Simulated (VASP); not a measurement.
# ScB2 (Fd-3m) in VASP: single point with r2SCAN

Aim: the single point of ScB2 with r2SCAN.

All numbers are computed with VASP 6.6.1; they aren't measurements. Logs are shortened: lines on timing, memory, paths and dates and some standing lists are left out, and cuts for length are marked.

## Step 1: The cell of the first run

It takes space group Fd-3m (No. 227, cubic). Conventional cell: a = 6.112 Å, b = 6.112 Å, c = 6.112 Å, α = 90.00°, β = 90.00°, γ = 90.00°. Within 3.3 Å of Sc (site symmetry -43m) lie 12 B at 2.53 Å and 4 Sc at 2.65 Å. Within 2.9 Å of B (site symmetry -3m) lie 6 B at 2.16 Å and 6 Sc at 2.53 Å.

## Step 2: Single point, r2SCAN

POSCAR reads:

```
ScB2
1.0
    0.0000000000      3.0558873685      3.0558873685
    3.0558873685      0.0000000000      3.0558873685
    3.0558873685      3.0558873685      0.0000000000
Sc B
2 4
Direct
    0.2500000000      0.2500000000      0.2500000000
    0.0000000000      0.0000000000      0.0000000000
    0.6250000000      0.6250000000      0.6250000000
    0.1250000000      0.6250000000      0.6250000000
    0.6250000000      0.1250000000      0.6250000000
    0.6250000000      0.6250000000      0.1250000000
```

INCAR.step1 reads:

```
PREC = Accurate
ENCUT = 910
ISMEAR = -1
SIGMA = 0.05
LREAL = F
LASPH = T
NELM = 120
NBANDS = 26
GGA = PE
ALGO = Normal
EDIFF = 1E-5
LWAVE = T
LCHARG = F
GGA_COMPAT = F
```

INCAR.step2 reads:

```
PREC = Accurate
ENCUT = 910
EDIFF = 1E-6
ISMEAR = -1
SIGMA = 0.05
LREAL = F
LASPH = T
NELM = 120
ALGO = Normal
ISIF = 2
LWAVE = F
LCHARG = F
METAGGA = R2SCAN
LMIXTAU = T
NBANDS = 26
ISTART = 1
GGA_COMPAT = F
```

KPOINTS reads:

```
regular mesh
0
Gamma
  6 6 6
```

Potentials or basis: VASP PAW PBE potentials, release 64 (Sc_sv, B_h).

Command:

```console
$ cat potpaw_PBE.64/Sc_sv/POTCAR potpaw_PBE.64/B_h/POTCAR > POTCAR
$ cp INCAR.step1 INCAR
$ mpirun -np 1 vasp_std > vasp.out
$ cp INCAR.step2 INCAR
$ mpirun -np 1 vasp_std > vasp.out
```

OUTCAR:

```text
PREC = Accurate
   ENCUT = 910
   EDIFF = 1E-6
   ISMEAR = -1
   LREAL = F
   LASPH = T
   NELM = 120
   ISIF = 2
   METAGGA = R2SCAN
   ISTART = 1

 ion  position               nearest neighbor table
   1  0.250  0.250  0.250-   2 2.65   2 2.65   2 2.65   2 2.65
   2  0.000  0.000  0.000-   1 2.65   1 2.65   1 2.65   1 2.65
   3  0.625  0.625  0.625-
   4  0.125  0.625  0.625-
   5  0.625  0.125  0.625-
   6  0.625  0.625  0.125-

  LATTYP: Found a face centered cubic cell.
 ALAT       =     6.1117747370

  Lattice vectors:

 A1 = (   0.0000000000,   3.0558873685,   3.0558873685)
 A2 = (   3.0558873685,   0.0000000000,   3.0558873685)
 A3 = (   3.0558873685,   3.0558873685,   0.0000000000)

Analysis of symmetry for initial positions (statically):
=====================================================================
 Subroutine PRICEL returns:
 Original cell was already a primitive cell.

 Routine SETGRP: Setting up the symmetry group for a
 face centered cubic supercell.

 Subroutine GETGRP returns: Found 48 space group operations
 (whereof 24 operations were pure point group operations)
 out of a pool of 48 trial point group operations.

The static configuration has the point symmetry T_d .
 The point group associated with its full space group is O_h .

Analysis of symmetry for dynamics (positions and initial velocities):
=====================================================================
 Subroutine PRICEL returns:
 Original cell was already a primitive cell.

 Routine SETGRP: Setting up the symmetry group for a
 face centered cubic supercell.

 Subroutine GETGRP returns: Found 48 space group operations
 (whereof 24 operations were pure point group operations)
 out of a pool of 48 trial point group operations.

The dynamic configuration has the point symmetry T_d .
 The point group associated with its full space group is O_h .

 Subroutine INISYM returns: Found 48 space group operations
 (whereof 24 operations are pure point group operations),
 and found     1 'primitive' translations

----------------------------------------------------------------------------------------

                                     Primitive cell
[... 87 lines left out ...]
   LASPH  =      T    aspherical Exc in radial PAW
   ENCUT  =  910.0 eV  66.88 Ry    8.18 a.u.  10.63 10.63 10.63*2*pi/ulx,y,z
   NELM   =    120;   NELMIN=  2; NELMDL=  0     # of ELM steps
   EDIFF  = 0.1E-05   stopping-criterion for ELM
   LREAL  =      F    real-space projection
   EDIFFG = 0.1E-04   stopping-criterion for IOM
   NSW    =      0    number of steps for IOM
   IBRION =     -1    ionic relax: 0-MD 1-quasi-New 2-CG
   NFREE  =      0    steps in history (QN), initial steepest desc. (CG)
   ISIF   =      2    stress and relaxation
   ISYM   =      2    0-nonsym 1-usesym 2-fastsym
   POTIM  = 0.5000    time-step for ionic-motion
   TEBEG  =    0.0;   TEEND  =   0.0 temperature during run
   PSTRESS=    0.0 pullay stress
   NELECT =      34.0000    total number of electrons
   NUPDOWN=      -1.0000    fix difference up-down
   EMIN   =  10.00;   EMAX   =-10.00  energy-range for DOS
   EFERMI =   0.00;   METHOD = LEGACY
   ISMEAR =    -1;   SIGMA  =   0.05  broadening in eV -4-tet -1-fermi 0-gaus
   EFERMI_NEDOS =   21; number of points for ismear=-14 and -15
   IALGO  =     38    algorithm
   IMIX   =      4    mixing-type and parameters
     AMIX     =   0.40;   BMIX     =  1.00
     AMIX_MAG =   1.60;   BMIX_MAG =  1.00
  volume/ion in A,a.u.               =       9.51        64.19
  Fermi-wavevector in a.u.,A,eV,Ry     =   1.377486  2.603071 25.816607  1.897467
  Thomas-Fermi vector in A             =   2.502635
   LORBIT       =      0    0 simple, 1 ext, 2 COOP (PROOUT), +10 PAW based schemes
   METAGGA = R2SCAN    functional components
   LHFCALC =     F    Hartree Fock is set to
   AEXX    =    0.0000 exact exchange contribution
   IVDW    =     0    specifies the selected vdW correction
   LEPSILON=     F    determine dielectric tensor
   LRPA    =     F    only Hartree local field effects (RPA)
 non-spin polarized calculation
  energy-cutoff  :      910.00
  volume of cell :       57.07
 maximum number of plane-waves:      3582
 NGX is ok and might be reduce to    48
   NGX = 21   NGY = 21   NGZ = 21

 number of electron      34.0000001 magnetization

 Free energy of the ion-electron system (eV)
  ---------------------------------------------------
  ext. energy  EPLUGINS =         0.00000000
  ---------------------------------------------------
  free energy    TOTEN  =       -51.71068600 eV

  energy without entropy =      -51.69370256  energy(sigma->0) =      -51.70219428

 E-fermi :   8.1422     XC(G=0): -13.3035

 val. band max:        8.0810371473   @ k =   0.3333   0.3333   0.0000
 cond. band min:       8.1501838002   @ k =   0.5000   0.3333   0.0000
 fundamental gap:      0.0691466529
 Fermi energy:         8.1422158381

 k-point     1 :       0.0000    0.0000    0.0000
  band No.  band energies     occupation
      1     -42.3394      2.00000
      2     -41.9003      2.00000
      3     -20.2826      2.00000
      4     -20.2826      2.00000
      5     -20.2826      2.00000
      6     -19.6559      2.00000
[... 453 lines left out ...]
     25      13.9986      0.00000
     26      13.9986      0.00000

------------------------ aborting loop because EDIFF is reached ----------------------------------------

  FORCE on cell =-STRESS in cart. coord.  units (eV):
  Direction    XX          YY          ZZ          XY          YZ          ZX
  --------------------------------------------------------------------------------------
  -------------------------------------------------------------------------------------
  Total        0.3864647      0.3864647      0.3864647      0.0000000      0.0000000      0.0000000
  in kB       10.8487176     10.8487176     10.8487176      0.0000000      0.0000000      0.0000000
  external PRESSURE =      10.8487176 kB  Pullay stress =       0.0000000 kB

 VOLUME and BASIS-vectors are now :
 -----------------------------------------------------------------------------
  energy-cutoff  :      910.00
  volume of cell :       57.07
      direct lattice vectors                 reciprocal lattice vectors
     0.000000000  3.055887369  3.055887369    -0.163618596  0.163618596  0.163618596
     3.055887369  0.000000000  3.055887369     0.163618596 -0.163618596  0.163618596
     3.055887369  3.055887369  0.000000000     0.163618596  0.163618596 -0.163618596

 POSITION                                       TOTAL-FORCE (eV/Angst)
 -----------------------------------------------------------------------------------
      1.52794      1.52794      1.52794         0.000000     -0.000000      0.000000
      0.00000      0.00000      0.00000         0.000000      0.000000     -0.000000
      3.81986      3.81986      3.81986        -0.000000     -0.000000     -0.000000
      3.81986      2.29192      2.29192        -0.000000     -0.000000     -0.000000
      2.29192      3.81986      2.29192         0.000000      0.000000      0.000000
      2.29192      2.29192      3.81986        -0.000000     -0.000000      0.000000
 -----------------------------------------------------------------------------------
    total drift:                               -0.000000      0.000000     -0.000000

  FREE ENERGIE OF THE ION-ELECTRON SYSTEM (eV)
  ---------------------------------------------------
  free  energy   TOTEN  =       -51.7106860029 eV

  energy  without entropy=      -51.6937025639  energy(sigma->0) =      -51.70219428
```

OUTCAR.step1:

```text
PREC = Accurate
   ENCUT = 910
   ISMEAR = -1
   LREAL = F
   LASPH = T
[... 690 lines left out ...]
      3.81986      3.81986      3.81986         0.000000     -0.000000      0.000000
      3.81986      2.29192      2.29192         0.000000     -0.000000      0.000000
      2.29192      3.81986      2.29192         0.000000     -0.000000      0.000000
      2.29192      2.29192      3.81986         0.000000     -0.000000      0.000000
 -----------------------------------------------------------------------------------
    total drift:                               -0.000000      0.000000     -0.000000

  FREE ENERGIE OF THE ION-ELECTRON SYSTEM (eV)
  ---------------------------------------------------
  free  energy   TOTEN  =       -38.8910410306 eV

  energy  without entropy=      -38.8730557128  energy(sigma->0) =      -38.88204837
```

OSZICAR.step1:

```text
N       E                     dE             d eps       ncg     rms          rms(c)
DAV:   1     0.449667652684E+03    0.44967E+03   -0.20456E+04   832   0.213E+03
DAV:   2    -0.155791742160E+01   -0.45123E+03   -0.44025E+03   856   0.569E+02
DAV:   3    -0.404346194060E+02   -0.38877E+02   -0.37353E+02  1338   0.167E+02
DAV:   4    -0.422175896328E+02   -0.17830E+01   -0.17669E+01  1368   0.343E+01
DAV:   5    -0.422515308750E+02   -0.33941E-01   -0.33869E-01  1400   0.517E+00    0.184E+01
DAV:   6    -0.389317335947E+02    0.33198E+01   -0.15126E+01  1352   0.338E+01    0.707E+00
DAV:   7    -0.389202114128E+02    0.11522E-01   -0.75691E-01  1432   0.719E+00    0.498E+00
DAV:   8    -0.388929084139E+02    0.27303E-01   -0.77387E-02  1272   0.232E+00    0.104E+00
DAV:   9    -0.388910169861E+02    0.18914E-02   -0.59049E-03  1264   0.732E-01    0.887E-02
DAV:  10    -0.388910340107E+02   -0.17025E-04   -0.28272E-04  1310   0.153E-01    0.178E-02
DAV:  11    -0.388910410306E+02   -0.70199E-05   -0.14096E-05   904   0.370E-02
   1 F= -.38891041E+02 E0= -.38882048E+02  d E =-.179853E-01
```

It took 3.3 min on 1 thread of AMD EPYC 9R45 (Zen 5), shared host; peak memory 0.34 GiB.

What came out:

- Free energy: -51.7107 eV
- Pressure: 1.1 GPa
- Band gap on the k mesh: zero (bands 17 and 18 overlap by 4.68 eV)

Caveat: the PAW data sets were made with another functional, which shifts forces and pressure a little.
